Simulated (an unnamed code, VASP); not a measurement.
# Cross-check of Cs2V4O9 (P4_2/m) between VASP and the unnamed code

Aim: how closely do two programs agree when they are given the same cell, functional and k mesh? Of the first pair: The structure shown is the start of the unnamed-code relaxation below; VASP solves that cell, so the two are compared at the walk's first step.

Calculated with the unnamed code; plane waves, with VASP 6.6.1 beside it; LDA.

In doubt: warnings of the run leave room for a lower electronic state, so energies may not be the lowest and differences between runs may mislead.

## Step 1: The starting structure

The structure is tetragonal, space group P4_2/m (No. 84). Conventional cell: a = 5.732 Å, b = 5.732 Å, c = 15.272 Å, α = 90.00°, β = 90.00°, γ = 90.00°. Nearest to Cs lie 10 O at 3.19 to 3.41 Å. Nearest to V lie 5 O at 1.64 to 1.99 Å. O has 1 V at 1.64 Å and 4 Cs at 3.19 to 3.33 Å nearest. Nearest to O lie 3 V at 1.93 to 1.97 Å and 1 Cs at 3.41 Å. Nearest to O lie 4 V at 1.99 Å. Farther neighbours and most contacts between anions are not listed.

## Step 2: unnamed code: relaxation, LDA

The unnamed code runs on its default PAW (the set named soft_2) files.

The two programs are compared at the cell with which this relaxation starts, whose forces are those of its first step.

input.yaml reads:

```yaml
crystal:
  lattice:
    - [5.7315591, 0.0, 0.0]
    - [0.0, 5.7315591, 0.0]
    - [0.0, 0.0, 15.2721545]
  atoms:
    - { symbol: Cs, position: [0.73022535, 0.74760506, 0.5] }
    - { symbol: Cs, position: [0.74760506, 0.26977465, 0.0] }
    - { symbol: Cs, position: [0.26977465, 0.25239494, 0.5] }
    - { symbol: Cs, position: [0.25239494, 0.73022535, 0.0] }
    - { symbol: V, position: [0.28756706, 0.14706411, 0.79791976], spin: 1.0 }
    - { symbol: V, position: [0.14706411, 0.71243294, 0.70208024], spin: 1.0 }
    - { symbol: V, position: [0.71243294, 0.85293589, 0.79791976], spin: 1.0 }
    - { symbol: V, position: [0.28756706, 0.14706411, 0.20208024], spin: 1.0 }
    - { symbol: V, position: [0.14706411, 0.71243294, 0.29791976], spin: 1.0 }
    - { symbol: V, position: [0.85293589, 0.28756706, 0.29791976], spin: 1.0 }
    - { symbol: V, position: [0.85293589, 0.28756706, 0.70208024], spin: 1.0 }
    - { symbol: V, position: [0.71243294, 0.85293589, 0.20208024], spin: 1.0 }
    - { symbol: O, position: [0.7666895, 0.77742221, 0.89979276] }
    - { symbol: O, position: [0.77742221, 0.2333105, 0.60020724] }
    - { symbol: O, position: [0.22257779, 0.7666895, 0.60020724] }
    - { symbol: O, position: [0.18117806, 0.37990967, 0.28415123] }
    - { symbol: O, position: [0.62009033, 0.18117806, 0.21584877] }
    - { symbol: O, position: [0.77742221, 0.2333105, 0.39979276] }
    - { symbol: O, position: [0.81882194, 0.62009033, 0.71584877] }
    - { symbol: O, position: [0.2333105, 0.22257779, 0.89979276] }
    - { symbol: O, position: [0.37990967, 0.81882194, 0.21584877] }
    - { symbol: O, position: [0.2333105, 0.22257779, 0.10020724] }
    - { symbol: O, position: [0.37990967, 0.81882194, 0.78415123] }
    - { symbol: O, position: [0.18117806, 0.37990967, 0.71584877] }
    - { symbol: O, position: [0.0, 0.0, 0.75] }
    - { symbol: O, position: [0.62009033, 0.18117806, 0.78415123] }
    - { symbol: O, position: [0.7666895, 0.77742221, 0.10020724] }
    - { symbol: O, position: [0.81882194, 0.62009033, 0.28415123] }
    - { symbol: O, position: [0.22257779, 0.7666895, 0.39979276] }
    - { symbol: O, position: [0.0, 0.0, 0.25] }
magnetization:
  spin_polarized: true
basis:
  ecutwfc: 420
  xc_grid: 2
hamiltonian:
  xc: lda
kpoints:
  mp_grid: { grid: [7, 7, 3] }
scf:
  occupations: { method: fermi_dirac, width: 0.05 }
  max_iter: 150
output:
  forces: true
  stress: true
relax:
  f_tol: 0.01
  max_steps: 60
  cell: {}
checkpoint:
  write: "../lda.run"
  compress: false
  write_wavefunctions: false
  write_every: 100000
```

Command:

```sh
> dft run input.yaml --threads 4 --pin off --max-ram 5652MiB --backend cpu --events-out ev --progress --plain --runs-dir out
```

Numbers of over 12 decimals in the logs are rounded to 6 here.

What it wrote:

```text
Engine: dft, aarch64-unknown-linux-gnu
Pseudopotentials: kind: paw
Pseudopotential: Cs, paw, valence charge 9, recommended cutoff 420 eV (normal), Cs.paw
Pseudopotential: V, paw, valence charge 13, recommended cutoff 420 eV (normal), V.paw
Pseudopotential: O, paw, valence charge 6, recommended cutoff 420 eV (normal), O.paw
Functional definition: SPW92
  exchange = slater_x
  correlation = pw_c
Crystal: 30 atoms, lattice volume = 501.702 Å³
Basis set: ecut = 420 eV, 9847 PW (Γ), exchange–correlation on 80×80×216 points (8 copies of the dense FFT grid, shifted against one another)
Bands: 158, of which v1, the nominal top of the filled ones, is band 124 counted from 1 (123 counted from 0)
Symmetry: 8 space group operations
Space group: P42/m (ITA 84), of the structure as read, at distance tolerance 7.9e-5 Å
Magnetic group: BNS 84.51 (UNI 711), of the structure as read, at distance tolerance 7.9e-5 Å
k-points: 26 of 147
Non-local potential: Cs, projectors of the file, l = 0: 3, l = 1: 2, l = 2: 2, l = 3: 2
Non-local potential: V, projectors of the file, l = 0: 3, l = 1: 2, l = 2: 3, l = 3: 1
Non-local potential: O, projectors of the file, l = 0: 2, l = 1: 2, l = 2: 1
PAW form: soft (Blöchl's): semilocal exchange-correlation on the pseudo side does not see the compensation charge
PAW frozen core: Cs, regenerated for the run's functional, and the local potential with it (the file was generated under x = pbe(κ = 0.804, μ = 0.219515), c = pbe(β = 0.066725))
PAW frozen core: V, regenerated for the run's functional, and the local potential with it (the file was generated under x = pbe(κ = 0.804, μ = 0.219515), c = pbe(β = 0.066725))
PAW frozen core: O, regenerated for the run's functional, and the local potential with it (the file was generated under x = pbe(κ = 0.804, μ = 0.219515), c = pbe(β = 0.066725))
PAW one-centre angular grid: Cs, 194 points (default); XC on 64 Gauss nodes
PAW one-centre angular grid: V, 590 points (default); XC on 64 Gauss nodes
PAW one-centre angular grid: O, 110 points (default); XC on 64 Gauss nodes
Initial density: superposition of atomic densities (chi_scale 0.1, normalization cell, long waves kept (reshape's long-wave potential 0.23 eV rms))
Starting moments: Σ|m| = 8 μB on 8 of 30 sites
Initial wavefunctions: pseudopotential atomic-orbital guess
Functional: x = slater, c = lda
SCF iter   1: F=—  HF=-54925.256443 eV  |F-HF|=—  |Δ(HF+E_count)|=         —  Δρ=3.33e-2 (↑3.33e-2 ↓2.36e-2)  dr2=1.55e1  dr2_m=1.25e0  M=7.915 μB ∫|m|=8.258 μB  β_m=0.30  ethr=3.10e-3  ⟨swp⟩=6.1  Hψ=29701  notcnv=0  defer=2
Mixer restart at iter 1: flushing history
preconditioner: auto → Resta (q_TF=auto, 2.426 Å⁻¹)  ε∞=5.1  [insulator: Δε(μ)=0.205 eV  Ē_g=10.797 eV  σ=0.050 eV  W_gap=0.77  n_scr=110 (ndim 8)  ℏωp=22.0 eV  f_vac=0.010  D(μ)=2.02/eV (n_scr^D=4)  ε∞_Penn≈5.1]
spin=Collinear: Resta preconditioning applied to the charge; magnetization (m = ρ↑ − ρ↓) channel mixes plain (no charge-response kernel on spin).
SCF iter   2: F=—  HF=-54921.493134 eV  |F-HF|=—  |Δ(HF+E_count)|=    3.76e0  Δρ=2.53e-2 (↑2.53e-2 ↓1.71e-2)  dr2=7.59e0  dr2_m=7.09e-1  M=7.947 μB ∫|m|=8.440 μB  β_m=0.60  ethr=3.10e-3  ⟨swp⟩=2.0  Hψ=10476  notcnv=0  defer=543
SCF iter   3: F=—  HF=-54922.337308 eV  |F-HF|=—  |Δ(HF+E_count)|=   8.44e-1  Δρ=9.90e-3 (↑9.59e-3 ↓9.90e-3)  dr2=2.62e0  dr2_m=1.33e-2  M=7.978 μB ∫|m|=8.699 μB  β_m=0.56  ethr=3.06e-3  ⟨swp⟩=2.5  Hψ=14871  notcnv=0  defer=543
SCF iter   4: F=—  HF=-54921.957071 eV  |F-HF|=—  |Δ(HF+E_count)|=   3.80e-1  Δρ=4.24e-3 (↑4.24e-3 ↓3.54e-3)  dr2=4.24e-1  dr2_m=3.60e-3  M=7.983 μB ∫|m|=8.906 μB  β_m=0.70  ethr=1.06e-3  ⟨swp⟩=2.7  Hψ=13122  notcnv=0  defer=568
SCF iter   5: F=—  HF=-54921.893409 eV  |F-HF|=—  |Δ(HF+E_count)|=   6.37e-2  Δρ=2.44e-3 (↑2.44e-3 ↓2.29e-3)  dr2=1.44e-1  dr2_m=5.63e-4  M=7.984 μB ∫|m|=8.917 μB  β_m=0.65  ethr=1.71e-4  ⟨swp⟩=2.2  Hψ=13657  notcnv=0  defer=567
SCF iter   6: F=—  HF=-54921.864693 eV  |F-HF|=—  |Δ(HF+E_count)|=         —  Δρ=1.24e-3 (↑1.24e-3 ↓1.22e-3)  dr2=4.30e-2  dr2_m=8.06e-5  M=7.984 μB ∫|m|=8.948 μB  β_m=0.65  ethr=5.79e-5  ⟨swp⟩=2.0  Hψ=13739  notcnv=0  defer=567
SCF iter   7: F=—  HF=-54921.869237 eV  |F-HF|=—  |Δ(HF+E_count)|=   4.54e-3  Δρ=3.52e-4 (↑3.52e-4 ↓3.48e-4)  dr2=4.06e-3  dr2_m=3.81e-5  M=7.984 μB ∫|m|=8.964 μB  β_m=0.83  ethr=1.73e-5  ⟨swp⟩=1.7  Hψ=11894  notcnv=0  defer=564
SCF iter   8: F=—  HF=-54921.870886 eV  |F-HF|=—  |Δ(HF+E_count)|=   1.65e-3  Δρ=3.25e-4 (↑3.25e-4 ↓3.01e-4)  dr2=1.76e-3  dr2_m=4.38e-6  M=7.984 μB ∫|m|=8.971 μB  β_m=0.67  ethr=1.64e-6  ⟨swp⟩=2.0  Hψ=12782  notcnv=0  defer=570
SCF iter   9: F=—  HF=-54921.870560 eV  |F-HF|=—  |Δ(HF+E_count)|=   3.27e-4  Δρ=6.97e-5 (↑6.97e-5 ↓6.62e-5)  dr2=1.02e-4  dr2_m=1.35e-6  M=7.984 μB ∫|m|=8.971 μB  β_m=0.72  ethr=7.11e-7  ⟨swp⟩=2.1  Hψ=12608  notcnv=0  defer=570
[...]
WARN: an SCF from antiferromagnetic starting moments (0.00, 0.00, 0.00, 0.00, 1.00, -1.00, -1.00, -1.00, 1.00, -1.00, 1.00, 1.00, 0.00, 0.00, 0.00, 0.00, 0.00, 0.00, 0.00, 0.00, 0.00, 0.00, 0.00, 0.00, 0.00, 0.00, 0.00, 0.00, 0.00, 0.00 Bohr magnetons, atom by atom) was not made, by what the run has read of turns of its moments that order reads lower: the deck asks for what bars it, or types moments that do (magnetiz [...]
SCF converged after 9 iterations
Magnetization: 7.9559 μB (127.9779 up, 120.0221 down)
Absolute magnetization: 8.7518 μB (∫|ρ↑−ρ↓|, with the PAW one-centre terms)
Spin contamination: 0.0454 ħ² per cell (⟨S²⟩ above its minimum at these occupations)
Per-site moments (μB) at R_I (Å): [(-0.000301637, 1.265562), (-0.000301637, 1.265562), (-0.000301637, 1.265562), (-0.000301637, 1.265562), (0.644221, 0.669655), (0.644221, 0.669655), (0.644221, 0.669655), (0.644221, 0.669655), (0.644221, 0.669655), (0.644221, 0.669655), (0.644221, 0.669655), (0.644221, 0.669655), (-0.033478, 0.669655), (-0.033478, 0.669655), (-0.033478, 0.669655), (0.00653014, 0.777190), (0.00653014, [...]
Free energy (F): -54922.509009 eV
Harris-Foulkes:  -54922.509009 eV  (|F-HF|=3.64e-11)
Internal energy: -54922.497113 eV  (E = F + TS)
E sigma→0 (E₀):  -54922.503061 eV
Entropy (-TS):   -0.011896 eV (-0.397 meV/atom)
Fermi energy:    8.692339 eV
--- Per-component energies (eV) ---
  E_band       = -2490.963650
  E_kinetic    = 6404.036150
  E_local      = -27315.845198  (includes V_loc(G=0)·N_el)
  E_nonlocal   = 690.335366
  E_hartree    = 11781.004021
  E_xc         = -3028.528100
  E_vxc        = -3500.698913  (∫ρ·V_xc dr)
  E_paw        = -30746.169569  (= ΣΔE_a)
  E_vpaw       = -2330.845275  (= ΣTr[D̂ρ^β])
  E_aug_tail   = 0.046792  (compensation charges beyond the density's cutoff)
  E_ewald      = -12712.972585
  E_core_change = 5.596010  (= ΣΔE_core)
  E_smearing   = -0.011896  (= −TS)
  E_closure    = -0.000000  (closes the sum)
  Σ components = -54922.509009   (vs F -54922.509009, Δ=0.00e0)
--- Forces (eV/Å), atoms counted from 1 ---
  atom   1  Cs     0.00694541     0.00119918     0.00000000
  atom   2  Cs     0.00119918    -0.00694541     0.00000000
  atom   3  Cs    -0.00694541    -0.00119918     0.00000000
  atom   4  Cs    -0.00119918     0.00694541     0.00000000
  atom   5  V      0.00300776    -0.00128885     0.00413161
  atom   6  V     -0.00128885    -0.00300776    -0.00413161
  atom   7  V     -0.00300776     0.00128885     0.00413161
  atom   8  V      0.00300776    -0.00128885    -0.00413161
  atom   9  V     -0.00128885    -0.00300776     0.00413161
  atom  10  V      0.00128885     0.00300776     0.00413161
  atom  11  V      0.00128885     0.00300776    -0.00413161
  atom  12  V     -0.00300776     0.00128885    -0.00413161
  atom  13  O      0.00328740     0.00144080    -0.00460401
  atom  14  O      0.00144080    -0.00328740     0.00460401
  atom  15  O     -0.00144080     0.00328740     0.00460401
  atom  16  O     -0.00356627    -0.00231125     0.00355540
  atom  17  O      0.00231125    -0.00356627    -0.00355540
  atom  18  O      0.00144080    -0.00328740    -0.00460401
  atom  19  O      0.00356627     0.00231125    -0.00355540
  atom  20  O     -0.00328740    -0.00144080    -0.00460401
  atom  21  O     -0.00231125     0.00356627    -0.00355540
  atom  22  O     -0.00328740    -0.00144080     0.00460401
  atom  23  O     -0.00231125     0.00356627     0.00355540
  atom  24  O     -0.00356627    -0.00231125    -0.00355540
  atom  25  O     -0.00000000     0.00000000     0.00000000
  atom  26  O      0.00231125    -0.00356627     0.00355540
  atom  27  O      0.00328740     0.00144080     0.00460401
  atom  28  O      0.00356627     0.00231125     0.00355540
  atom  29  O     -0.00144080     0.00328740    -0.00460401
  atom  30  O      0.00000000     0.00000000     0.00000000
  max |Σ_I F_I| component: 1.65e-17 eV/Å
--- Stress (GPa, compression-positive) ---
       -0.021997       0.000000       0.000000
       -0.000000      -0.021997       0.000000
        0.000000       0.000000      -0.041063
  P = ⅓ Tr σ = -0.0284 GPa (-0.284 kbar)
--- Relaxed structure (7 steps of the walk, 7 accepted, 2 SCFs on fresh bases) ---
  F+E_penalty+E_count = -54922.50900905 eV   max|allowed force component| = 6.945e-3 eV/Å   (the final SCF, on the basis selected at the relaxed cell)
  cell:  # Å, volume = 463.0868 Å³
    - [5.601193, 0, 0.0]
    - [0, 5.601193, 0.0]
    - [0.0, 0.0, 14.760511]
  atoms:
    - { symbol: Cs, position: [0.728947, 0.746616, 0.5] }
    - { symbol: Cs, position: [0.746616, 0.271053, 0] }
    - { symbol: Cs, position: [0.271053, 0.253384, 0.5] }
    - { symbol: Cs, position: [0.253384, 0.728947, 0] }
    - { symbol: V, position: [0.287464, 0.149606, 0.798781] }
    - { symbol: V, position: [0.149606, 0.712536, 0.701219] }
    - { symbol: V, position: [0.712536, 0.850394, 0.798781] }
    - { symbol: V, position: [0.287464, 0.149606, 0.201219] }
    - { symbol: V, position: [0.149606, 0.712536, 0.298781] }
    - { symbol: V, position: [0.850394, 0.287464, 0.298781] }
    - { symbol: V, position: [0.850394, 0.287464, 0.701219] }
    - { symbol: V, position: [0.712536, 0.850394, 0.201219] }
    - { symbol: O, position: [0.772041, 0.770507, 0.902064] }
    - { symbol: O, position: [0.770507, 0.227959, 0.597936] }
    - { symbol: O, position: [0.229493, 0.772041, 0.597936] }
    - { symbol: O, position: [0.183227, 0.379361, 0.286710] }
    - { symbol: O, position: [0.620639, 0.183227, 0.213290] }
    - { symbol: O, position: [0.770507, 0.227959, 0.402064] }
    - { symbol: O, position: [0.816773, 0.620639, 0.713290] }
    - { symbol: O, position: [0.227959, 0.229493, 0.902064] }
    - { symbol: O, position: [0.379361, 0.816773, 0.213290] }
    - { symbol: O, position: [0.227959, 0.229493, 0.097936] }
    - { symbol: O, position: [0.379361, 0.816773, 0.786710] }
    - { symbol: O, position: [0.183227, 0.379361, 0.713290] }
    - { symbol: O, position: [0, 0, 0.750000] }
    - { symbol: O, position: [0.620639, 0.183227, 0.786710] }
    - { symbol: O, position: [0.772041, 0.770507, 0.097936] }
    - { symbol: O, position: [0.816773, 0.620639, 0.286710] }
    - { symbol: O, position: [0.229493, 0.772041, 0.402064] }
    - { symbol: O, position: [0, 0, 0.25] }
```

It took 12 min on 4 threads of Arm Neoverse V2, shared host; peak memory 3.8 GiB.

[end of part 1 of 3]

[Lines on the potential files, build, host, timing and source positions are cut from VASP's logs without a mark.]

[Logs are printed without paths, hosts, clocks, repeated set-up lines and the standing remarks that a program may print on its own settings, such as how far it seeks lower states.]

[Hosts, paths, dates, database ids (printed as entryN), source tags and the programs' standing remarks are cut or masked in the printed files.]

[VASP runs that did not converge can be left out without a line of their own.]
